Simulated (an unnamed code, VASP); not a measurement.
# MoS2 in two plane-wave programs, part 2 of 2

Wanted: the spread between two codes on one cell, functional and k mesh. Of the first pair: The structure shown is the start of the unnamed-code relaxation below; VASP solves that cell, so the two are compared at the walk's first step.

VASP 6.6.1 and the unnamed code.

So far. Step 3 (VASP: single point, PBEsol with D3(BJ), start cell …): The run ends at a pressure of -5.38 GPa, with forces up to 0.31 eV/Å.

## 6. VASP: single point, PBEsol with D3(BJ), cell relaxed in part, pair 2

Level of this step: PBEsol with D3(BJ), no spin polarisation; plane waves and PAW (S, Mo_sv) (VASP).

The same cell, functional, mesh and smearing now go to VASP, with its own data sets.

File INCAR:

```
SYSTEM = MoS2
PREC = Accurate
ENCUT = 500
EDIFF = 1E-06
NELM = 120
ISMEAR = 0
SIGMA = 0.02
LREAL = .FALSE.
ALGO = Normal
GGA = PS
IVDW = 12
NBANDS = 32
LASPH = .TRUE.
LORBIT = 11
LWAVE = .FALSE.
LCHARG = .FALSE.
ISIF = 2
GGA_COMPAT = .FALSE.
EFERMI = MIDGAP
KPAR = 2
```

File POSCAR:

```
MoS2
1.0
    3.1352907355      0.0000000000      0.0000000000
   -1.5676453678      2.7152414252      0.0000000000
    0.0000000000      0.0000000000     12.2051768737
S Mo
4 2
Direct
    0.3333333333      0.6666666667      0.6221632400
    0.6666666667      0.3333333333      0.1221632400
    0.3333333333      0.6666666667      0.8778367600
    0.6666666667      0.3333333333      0.3778367600
    0.3333333333      0.6666666667      0.2500000000
    0.6666666667      0.3333333333      0.7500000000
```

File KPOINTS:

```
Automatic mesh
0
Gamma
15 15 4
0 0 0
```

The projector-augmented-wave data sets are S and Mo_sv (PBE family, release 64).

Launch:

```sh
mpirun -np 2 vasp_std
```

Numbers of over 12 decimals in the logs are rounded to 6 here.

Log:

```text
[banner, memory and clock lines left out]
running    2 mpi-ranks, on    1 nodes
[...]
[... a notice as in an earlier step ...]

 LDA part: xc-table for (Slater+PW92), standard interpolation
 POSCAR, INCAR and KPOINTS ok, starting setup
[...]
entering main loop
       N       E                     dE             d eps       ncg     rms          rms(c)
DAV:   1     0.437470630520E+03    0.43747E+03   -0.29165E+04  5800   0.150E+03
DAV:   2    -0.267030652119E+02   -0.46417E+03   -0.45259E+03  6416   0.388E+02
DAV:   3    -0.493066989289E+02   -0.22604E+02   -0.22425E+02  6688   0.769E+01
DAV:   4    -0.497450838204E+02   -0.43838E+00   -0.43730E+00  6296   0.108E+01
[...]
DAV:  13    -0.468946493334E+02    0.60892E-05   -0.17000E-04  6888   0.659E-02    0.178E-02
DAV:  14    -0.468946496150E+02   -0.28167E-06   -0.16346E-05  6176   0.235E-02    0.238E-02
DAV:  15    -0.468946497476E+02   -0.13261E-06   -0.17622E-06  5056   0.771E-03
   1 F= -.49161389E+02 E0= -.49161389E+02  d E =0.000000E+00
```

Hardware: 2 MPI ranks of AMD EPYC 9R45 (Zen 5), shared host.

OUTCAR, selected parts (step 6):

```text
 Edisp (eV)   -2.26674

  Total      -1.87035    -1.87035    -1.89732     0.00000    -0.00000     0.00000
  in kB     -28.84045   -28.84045   -29.25636     0.00000    -0.00000     0.00000
  external pressure =      -28.98 kB  Pullay stress =        0.00 kB

 POSITION                                       TOTAL-FORCE (eV/Angst)
 -----------------------------------------------------------------------------------
     -0.00000      1.81016      7.59361         0.000000      0.000000      0.000957
      1.56765      0.90508      1.49102        -0.000000      0.000000      0.000957
     -0.00000      1.81016     10.71415        -0.000000     -0.000000     -0.000957
      1.56765      0.90508      4.61156        -0.000000      0.000000     -0.000957
     -0.00000      1.81016      3.05129        -0.000000      0.000000      0.000000
      1.56765      0.90508      9.15388         0.000000     -0.000000      0.000000
 -----------------------------------------------------------------------------------
    total drift:                               -0.000000      0.000000     -0.000000

  FREE ENERGIE OF THE ION-ELECTRON SYSTEM (eV)
  ---------------------------------------------------
  free  energy   TOTEN  =       -49.1613893804 eV

  energy  without entropy=      -49.1613893804  energy(sigma->0) =      -49.16138938

[... 1 part as in an earlier step ...]

[... 2 further parts left out ...]
[key lines of the parts left out:]
E-fermi :   8.2435
```

The run ends at a pressure of -2.90 GPa, with forces up to 9.6e-4 eV/Å.

## 7. Comparison

What differs besides the data sets and the points named for the pairs above, as far as they apply: the cutoff is 420 eV in the unnamed code and 500 eV in VASP; the unnamed code's pressure holds a Pulay correction, VASP's none. Total energies have different zeros and are not compared.

Compared:

| quantity | unnamed code | VASP | difference |
| --- | --- | --- | --- |
| pressure (GPa) | -2.86 | -2.90 | +0.04 |
| gap on the k mesh (eV) | 0.840 | 0.856 | -0.016 |

A gap on the mesh is an upper bound, since the band edges may lie between its points.

## 8. The unnamed code: relaxation, PBEsol with D3(BJ)

The two programs are compared at the cell with which this relaxation starts, whose forces are those of its first step. The cell compared in this pair holds 97.04 Å³, against 103.90 Å³ for the pair before.

The structure compared here is the start of the unnamed-code relaxation; VASP solves that cell, so the two are compared at the walk's first step.

File input.yaml:

```yaml
crystal:
  lattice:
    - [3.129703408, 0.0, 0.0]
    - [-1.564851704, 2.7104026577, 0.0]
    - [0.0, 0.0, 11.4399118892]
  atoms:
    - { symbol: S, position: [0.3333333333, 0.6666666667, 0.6082034949] }
    - { symbol: S, position: [0.6666666667, 0.3333333333, 0.1082034949] }
    - { symbol: S, position: [0.3333333333, 0.6666666667, 0.8917965051] }
    - { symbol: S, position: [0.6666666667, 0.3333333333, 0.3917965051] }
    - { symbol: Mo, position: [0.3333333333, 0.6666666667, 0.25] }
    - { symbol: Mo, position: [0.6666666667, 0.3333333333, 0.75] }
kpoints:
  mp_grid: { grid: [15, 15, 4] }
hamiltonian:
  xc: pbesol
  dispersion: d3bj
  pseudopotentials: { kind: paw, paw: { folder: soft_1 }, xc_functional: pbe }
scf:
  occupations: { method: gaussian, width: 0.02 }
output:
  forces: true
  stress: true
  eigenvalues: true
relax:
  adjacent_minimum: "off"
  f_tol: 0.001
  max_steps: 60
  cell: { stress_tol: 0.01, fix: [volume] }
```

Launch:

```sh
dft run input.yaml --threads 8 --pin off --max-ram 16384MiB --backend cpu --events-out ev --progress --plain --runs-dir out
```

Log:

```text
[...]
Crystal: 6 atoms, lattice volume = 97.042 Å³
Basis set: ecut = 420 eV, 1887 PW (Γ), exchange–correlation on 48×48×160 points (8 copies of the dense FFT grid, shifted against one another)
Bands: 32, of which v1, the nominal top of the filled ones, is band 26 counted from 1 (25 counted from 0)
Symmetry: 24 space group operations
[...]
k-points: 81 of 900
[...]
cell:  # Å, volume = 97.0420 Å³
    - [3.103220, 0.0, 0.0]
    - [-1.551610, 2.687467, 0.0]
    - [0.0, 0.0, 11.636008]
  atoms:
    - { symbol: S, position: [0.333333, 0.666667, 0.615597] }
    - { symbol: S, position: [0.666667, 0.333333, 0.115597] }
    - { symbol: S, position: [0.333333, 0.666667, 0.884403] }
    - { symbol: S, position: [0.666667, 0.333333, 0.384403] }
    - { symbol: Mo, position: [0.333333, 0.666667, 0.25] }
    - { symbol: Mo, position: [0.666667, 0.333333, 0.75] }
[key lines of the parts left out:]
SCF converged after 6 iterations
Free energy (F): -13342.720324 eV
Fermi energy:    12.959476 eV
P = ⅓ Tr σ = 0.7104 GPa (7.104 kbar)
```

Run time: 11 s. Hardware: 8 threads of Arm Neoverse V2, shared host; peak memory 0.62 GiB.

## 9. VASP: single point, PBEsol with D3(BJ), start cell, pair 3

The same cell, functional, mesh and smearing now go to VASP, with its own data sets.

INCAR, as its differences from that of step 6:

```diff
@@ -2,3 +2,3 @@
 PREC = Accurate
-ENCUT = 500
+ENCUT = 400
 EDIFF = 1E-06
```

File POSCAR:

```
MoS2
1.0
    3.1297030000      0.0000000000      0.0000000000
   -1.5648520000      2.7104030000      0.0000000000
    0.0000000000      0.0000000000     11.4399120000
S Mo
4 2
Direct
    0.3333333783      0.6666665437      0.6082034547
    0.6666669412      0.3333334563      0.1082034547
    0.3333333783      0.6666665437      0.8917964579
    0.6666669412      0.3333334563      0.3917964579
    0.3333333783      0.6666665437      0.2500000000
    0.6666669412      0.3333334563      0.7500000000
```

KPOINTS is that of step 6.

Launch:

```sh
mpirun -np 2 vasp_std
```

Log:

```text
[... set-up lines as in an earlier step ...]
 entering main loop
       N       E                     dE             d eps       ncg     rms          rms(c)
DAV:   1     0.378402725340E+03    0.37840E+03   -0.26067E+04  5800   0.127E+03
DAV:   2    -0.291032343173E+02   -0.40751E+03   -0.39715E+03  6400   0.358E+02
DAV:   3    -0.490186010374E+02   -0.19915E+02   -0.19700E+02  6632   0.703E+01
DAV:   4    -0.494083839219E+02   -0.38978E+00   -0.38874E+00  6320   0.100E+01
[...]
DAV:  14    -0.465378745225E+02   -0.27615E-05   -0.14016E-05  5512   0.214E-02    0.398E-02
DAV:  15    -0.465378726468E+02    0.18758E-05   -0.32053E-06  5024   0.116E-02    0.163E-02
DAV:  16    -0.465378721623E+02    0.48450E-06   -0.28347E-06  4768   0.873E-03
   1 F= -.48984661E+02 E0= -.48984661E+02  d E =-.915765E-40
```

Parts of OUTCAR (step 9):

```text
 Edisp (eV)   -2.44679

  Total      -3.81208    -3.81208    -5.88337     0.00000    -0.00000    -0.00000
  in kB     -62.93795   -62.93799   -97.13533     0.00001    -0.00000    -0.00000
  external pressure =      -74.34 kB  Pullay stress =        0.00 kB

 POSITION                                       TOTAL-FORCE (eV/Angst)
 -----------------------------------------------------------------------------------
     -0.00000      1.80694      6.95779         0.000000      0.000000      1.407697
      1.56485      0.90347      1.23784         0.000000      0.000000      1.407697
     -0.00000      1.80694     10.20207        -0.000000     -0.000000     -1.407697
      1.56485      0.90347      4.48212         0.000000      0.000000     -1.407697
     -0.00000      1.80694      2.85998        -0.000000     -0.000000      0.000000
      1.56485      0.90347      8.57993        -0.000000      0.000000      0.000000
 -----------------------------------------------------------------------------------
    total drift:                               -0.001819      0.000124      0.000459

  FREE ENERGIE OF THE ION-ELECTRON SYSTEM (eV)
  ---------------------------------------------------
  free  energy   TOTEN  =       -48.9846610442 eV

  energy  without entropy=      -48.9846610442  energy(sigma->0) =      -48.98466104

[... 1 part as in an earlier step ...]

[... 2 further parts left out ...]
[key lines of the parts left out:]
E-fermi :   9.1391
```

The run ends at a pressure of -7.43 GPa, with forces up to 1.4 eV/Å.

## 10. Side by side

Forces (eV/Å; atoms numbered as in POSCAR):

```csv
atom,"unnamed code x, y, z","VASP x, y, z"
S1,"0.000, 0.000, 1.405","0.000, 0.000, 1.408"
S2,"0.000, 0.000, 1.405","0.000, 0.000, 1.408"
S3,"0.000, 0.000, -1.405","0.000, 0.000, -1.408"
S4,"0.000, 0.000, -1.405","0.000, 0.000, -1.408"
Mo5,"0.000, 0.000, 0.000","0.000, 0.000, 0.000"
Mo6,"0.000, 0.000, 0.000","0.000, 0.000, 0.000"
```

The forces differ by 1.3 meV/Å r.m.s., which is 0.2 % of the r.m.s. force of 0.664 eV/Å (both taken over all components).

## 11. Outcome

| Property | Result |
| --- | --- |
| r.m.s. force difference (single point, PBEsol with D3(BJ), start cell, pair 1) | 0.47 meV/Å |
| difference in gap on the k mesh (single point, PBEsol with D3(BJ), cell relaxed in part, pair 2) | -0.016 eV |
| r.m.s. force difference (single point, PBEsol with D3(BJ), start cell, pair 3) | 0.20 % of the r.m.s. force |

In words: The difference in gap on the k mesh is -0.016 eV (single point, PBEsol with D3(BJ), cell relaxed in part, pair 2), within the 0.08 eV picked in this series as the mark of a large difference. 1 further pair of this series is not shown here. How closely two codes agree says nothing of how well the functional describes the real material.

[Lines on the potential files, build, host, timing and source positions are cut from VASP's logs without a mark.]

[Logs are printed without paths, hosts, clocks, repeated set-up lines and the standing remarks that a program may print on its own settings, such as how far it seeks lower states.]

[Hosts, paths, dates, database ids (printed as entryN), source tags and the programs' standing remarks are cut or masked in the printed files.]

[VASP runs that did not converge can be left out without a line of their own.]
